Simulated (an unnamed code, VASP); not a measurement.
# In3Sn5Te8 (Sn0.62In0.38Te, rock salt): VASP beside the unnamed code, part 2 of 2

One calculation is typed for both programs; each brings its own data sets. How far apart do they land? The cell is invented: As first built, before any earlier steps moved the atoms or strained the cell (in the runner's words): 1x2x2 conventional cells of the SnTe type (32 atoms: 6 In, 10 Sn, 16 Te); Sn/In share their sites, one random draw; start lattice by linear mixing of the end members' cells; atoms moved at random by 0.02 A. It may not be a known or stable phase. Of the first pair: The structure shown is the start of the unnamed-code relaxation below; VASP solves that cell, so the two are compared at the walk's first step.

VASP 6.6.1 and the unnamed code.

So far. Step 3 (VASP: single point, PBE, start cell, pair 1): The run ends at a pressure of 2.42 GPa, with forces up to 0.32 eV/Å.

## (4) Side by side

Known differences besides the potentials themselves: the data sets hold 474 valence electrons in the unnamed code (on its default PAW (the set named soft_2) files) and 314 in VASP; the cutoff is 420 eV in the unnamed code and 400 eV in VASP (PREC = Accurate, projectors in real space). Total energies have different zeros and are not compared.

Forces on 10 of the 32 atoms, those with the largest forces and the largest differences (eV/Å; atoms numbered as in POSCAR):

| atom | unnamed code x, y, z | VASP x, y, z |
| --- | --- | --- |
| In4 | 0.105, 0.022, 0.202 | 0.109, 0.023, 0.203 |
| In6 | 0.078, -0.162, -0.071 | 0.081, -0.161, -0.072 |
| Sn12 | -0.066, 0.234, -0.054 | -0.066, 0.236, -0.056 |
| Sn15 | -0.073, -0.057, -0.222 | -0.074, -0.057, -0.225 |
| Sn16 | -0.019, -0.122, -0.290 | -0.018, -0.122, -0.293 |
| Te17 | 0.022, -0.081, 0.054 | 0.003, -0.077, 0.040 |
| Te22 | -0.114, -0.137, 0.069 | -0.106, -0.133, 0.069 |
| Te24 | 0.058, 0.045, -0.066 | 0.046, 0.033, -0.055 |
| Te27 | -0.104, -0.100, 0.056 | -0.087, -0.099, 0.072 |
| Te30 | 0.089, 0.192, 0.023 | 0.091, 0.193, 0.019 |

The forces differ by 5.8 meV/Å r.m.s., which is 6.6 % of the r.m.s. force of 0.088 eV/Å (both taken over all components).

## (5) the unnamed code: relaxation, PBE

This run makes the geometry at which the two programs are then compared. The cell compared in this pair holds 1029.42 Å³, against 975.56 Å³ for the pair before.

The structure compared here is the end of the unnamed-code relaxation.

This is the run of step 2 again, met here at its other cell.

## (6) VASP: single point, PBE, relaxed cell, pair 2

The same cell, functional, mesh and smearing now go to VASP, with its own data sets.

Input file INCAR:

```
SYSTEM = In3Sn5Te8
PREC = Accurate
ENCUT = 500
EDIFF = 1E-06
NELM = 120
ISMEAR = 1
SIGMA = 0.15
LREAL = Auto
ALGO = Normal
GGA = PE
NBANDS = 184
LORBIT = 11
LWAVE = .FALSE.
LCHARG = .FALSE.
ISIF = 2
ISYM = 0
LASPH = .TRUE.
GGA_COMPAT = .FALSE.
KPAR = 4
```

Input file POSCAR:

```
In3Sn5Te8
1.0
    6.3281410000      0.0000540000      0.0000650000
    0.0001070000     12.7589340000      0.0204160000
    0.0001300000      0.0204160000     12.7497710000
In Sn Te
6 10 16
Direct
    0.9990400000      0.2504000000      0.2505300000
    0.9988700000      0.2497300000      0.7480100000
    0.9986400000      0.7442800000      0.2508500000
    0.4989000000      0.4999500000      0.2519100000
    0.9991100000      0.5008800000      0.4997500000
    0.4988500000      0.7484300000      0.4990900000
    0.9994200000      0.9991700000      0.0010300000
    0.4990200000      0.9982400000      0.2512200000
    0.4992400000      0.2504700000      0.0011900000
    0.9995900000      0.9981900000      0.5010600000
    0.4990400000      0.9991900000      0.7503600000
    0.4995600000      0.2533600000      0.5003100000
    0.9992400000      0.4991300000      0.0013900000
    0.4993500000      0.7492200000      0.0034600000
    0.9996200000      0.7473600000      0.7469400000
    0.4993100000      0.4999600000      0.7475600000
    0.4985500000      0.9991800000      0.0005300000
    0.4988000000      0.2486600000      0.2508200000
    0.9986100000      0.9995500000      0.2505800000
    0.9988200000      0.2492800000      0.9988500000
    0.4988100000      0.9984300000      0.5005000000
    0.4986900000      0.2497200000      0.7507400000
    0.9986200000      0.0006000000      0.7507900000
    0.9988600000      0.2500400000      0.4999800000
    0.4988900000      0.5005500000      0.0000300000
    0.4990800000      0.7485100000      0.2508700000
    0.9993200000      0.4968300000      0.2508800000
    0.9986600000      0.7494500000      0.9997000000
    0.4992800000      0.5016800000      0.5004400000
    0.4986800000      0.7501100000      0.7504300000
    0.9987400000      0.4985000000      0.7509600000
    0.9990800000      0.7501900000      0.5005200000
```

Input file KPOINTS:

```
Points of the shifted mesh
16
Reciprocal
 0.1250000000  0.2500000000  0.2500000000 1
 0.1250000000  0.2500000000  0.7500000000 1
 0.1250000000  0.7500000000  0.2500000000 1
 0.1250000000  0.7500000000  0.7500000000 1
 0.3750000000  0.2500000000  0.2500000000 1
 0.3750000000  0.2500000000  0.7500000000 1
 0.3750000000  0.7500000000  0.2500000000 1
 0.3750000000  0.7500000000  0.7500000000 1
 0.6250000000  0.2500000000  0.2500000000 1
 0.6250000000  0.2500000000  0.7500000000 1
 0.6250000000  0.7500000000  0.2500000000 1
 0.6250000000  0.7500000000  0.7500000000 1
 0.8750000000  0.2500000000  0.2500000000 1
 0.8750000000  0.2500000000  0.7500000000 1
 0.8750000000  0.7500000000  0.2500000000 1
 0.8750000000  0.7500000000  0.7500000000 1
```

PAW data sets: In_d, Sn_d and Te (PBE family, release 64).

On the command line:

```sh
mpirun -np 4 vasp_std
```

Numbers of over 12 decimals in the logs are rounded to 6 here.

What it wrote:

```text
[... set-up lines as in an earlier step ...]
 entering main loop
       N       E                     dE             d eps       ncg     rms          rms(c)
DAV:   1     0.378297435623E+04    0.37830E+04   -0.12508E+05  5888   0.190E+03
DAV:   2     0.652473811748E+03   -0.31305E+04   -0.30764E+04  5888   0.552E+02
DAV:   3    -0.336241762219E+02   -0.68610E+03   -0.65513E+03  6632   0.233E+02
DAV:   4    -0.109755337612E+03   -0.76131E+02   -0.73646E+02  6968   0.711E+01
[...]
DAV:  12    -0.113412334257E+03   -0.41423E-04   -0.13131E-04  7120   0.274E-02    0.238E-02
DAV:  13    -0.113412336163E+03   -0.19065E-05   -0.21172E-05  7344   0.160E-02    0.141E-02
DAV:  14    -0.113412336231E+03   -0.67597E-07   -0.28854E-06  4872   0.565E-03
   1 F= -.11341234E+03 E0= -.11340044E+03  d E =-.356806E-01
```

Parts of OUTCAR (step 6):

```text
  Total       -0.1052286     -0.1522106     -0.1066480      0.0050593      0.0065841     -0.0239034
  in kB       -0.1637769     -0.2368993     -0.1659860      0.0078743      0.0102475     -0.0372030
  external PRESSURE =      -0.1888874 kB  Pullay stress =       0.0000000 kB

 POSITION                                       TOTAL-FORCE (eV/Angst)
 -----------------------------------------------------------------------------------
      6.32213      3.20001      3.19938         0.001711     -0.003893     -0.001968
      6.32111      3.20161      9.54212        -0.004742     -0.005512     -0.004601
      6.31965      9.50139      3.21354         0.006886      0.004550      0.000145
      3.15720      6.38400      3.22203         0.000815      0.004710      0.003655
      6.32263      6.40095      6.38199         0.001016     -0.004648     -0.000660
      3.15694      9.55939      6.37860        -0.000402     -0.005126     -0.000137
      6.32458     12.74842      0.03360        -0.004891      0.007844      0.003790
      3.15801     12.74163      3.22341        -0.000873     -0.004487      0.001013
      3.15929      3.19578      0.02032        -0.002006      0.001510      0.000182
      6.32572     12.74612      6.40884        -0.003569     -0.001257      0.005771
      3.15820     12.76395      9.58735        -0.001057      0.004062     -0.007356
      3.16138      3.24284      6.38404        -0.003869     -0.002886     -0.003058
      6.32339      6.36845      0.02798        -0.000413      0.001183      0.002807
      3.16004      9.55935      0.05944        -0.004996      0.007917     -0.014927
[...]
-----------------------------------------------------------------------------------
    total drift:                               -0.014931     -0.029473      0.051222

  FREE ENERGIE OF THE ION-ELECTRON SYSTEM (eV)
  ---------------------------------------------------
  free  energy   TOTEN  =      -113.4123362310 eV

  energy  without entropy=     -113.3766556258  energy(sigma->0) =     -113.40044270

[... 1 part as in an earlier step ...]

[... 2 further parts left out ...]
[key lines of the parts left out:]
E-fermi :   6.0729
```

The run ends at a pressure of -0.02 GPa, with forces up to 0.018 eV/Å.

## (7) Differences

What differs besides the data sets and the points named for the pairs above, as far as they apply: the data sets hold 474 valence electrons in the unnamed code (on its default PAW (the set named soft_2) files) and 314 in VASP; the cutoff is 420 eV in the unnamed code and 500 eV in VASP (PREC = Accurate, projectors in real space); the unnamed code's pressure holds a Pulay correction, VASP's none. Total energies have different zeros and are not compared.

Both answers:

| quantity | unnamed code | VASP | difference |
| --- | --- | --- | --- |
| pressure (GPa) | 0.01 | -0.02 | +0.03 |

The largest component of a force difference here is 12 meV/Å.

## (8) Results

| Item | Value |
| --- | --- |
| r.m.s. force difference (single point, PBE, start cell, pair 1) | 5.8 meV/Å |
| difference in pressure (single point, PBE, relaxed cell, pair 2) | 0.026 GPa |

In words: The r.m.s. force difference is 5.8 meV/Å (single point, PBE, start cell, pair 1), within the 12 meV/Å picked in this series as the mark of a large difference. The data sets hold unlike numbers of valence electrons (474 in the unnamed code and 314 in VASP), so part of the differences may come from the potentials. Such differences can come from data sets, numerical settings and the points named under the comparisons, not from the functional's error against experiment.

[Lines on the potential files, build, host, timing and source positions are cut from VASP's logs without a mark.]

[Logs are printed without paths, hosts, clocks, repeated set-up lines and the standing remarks that a program may print on its own settings, such as how far it seeks lower states.]

[Hosts, paths, dates, database ids (printed as entryN), source tags and the programs' standing remarks are cut or masked in the printed files.]

[VASP runs that did not converge can be left out without a line of their own.]
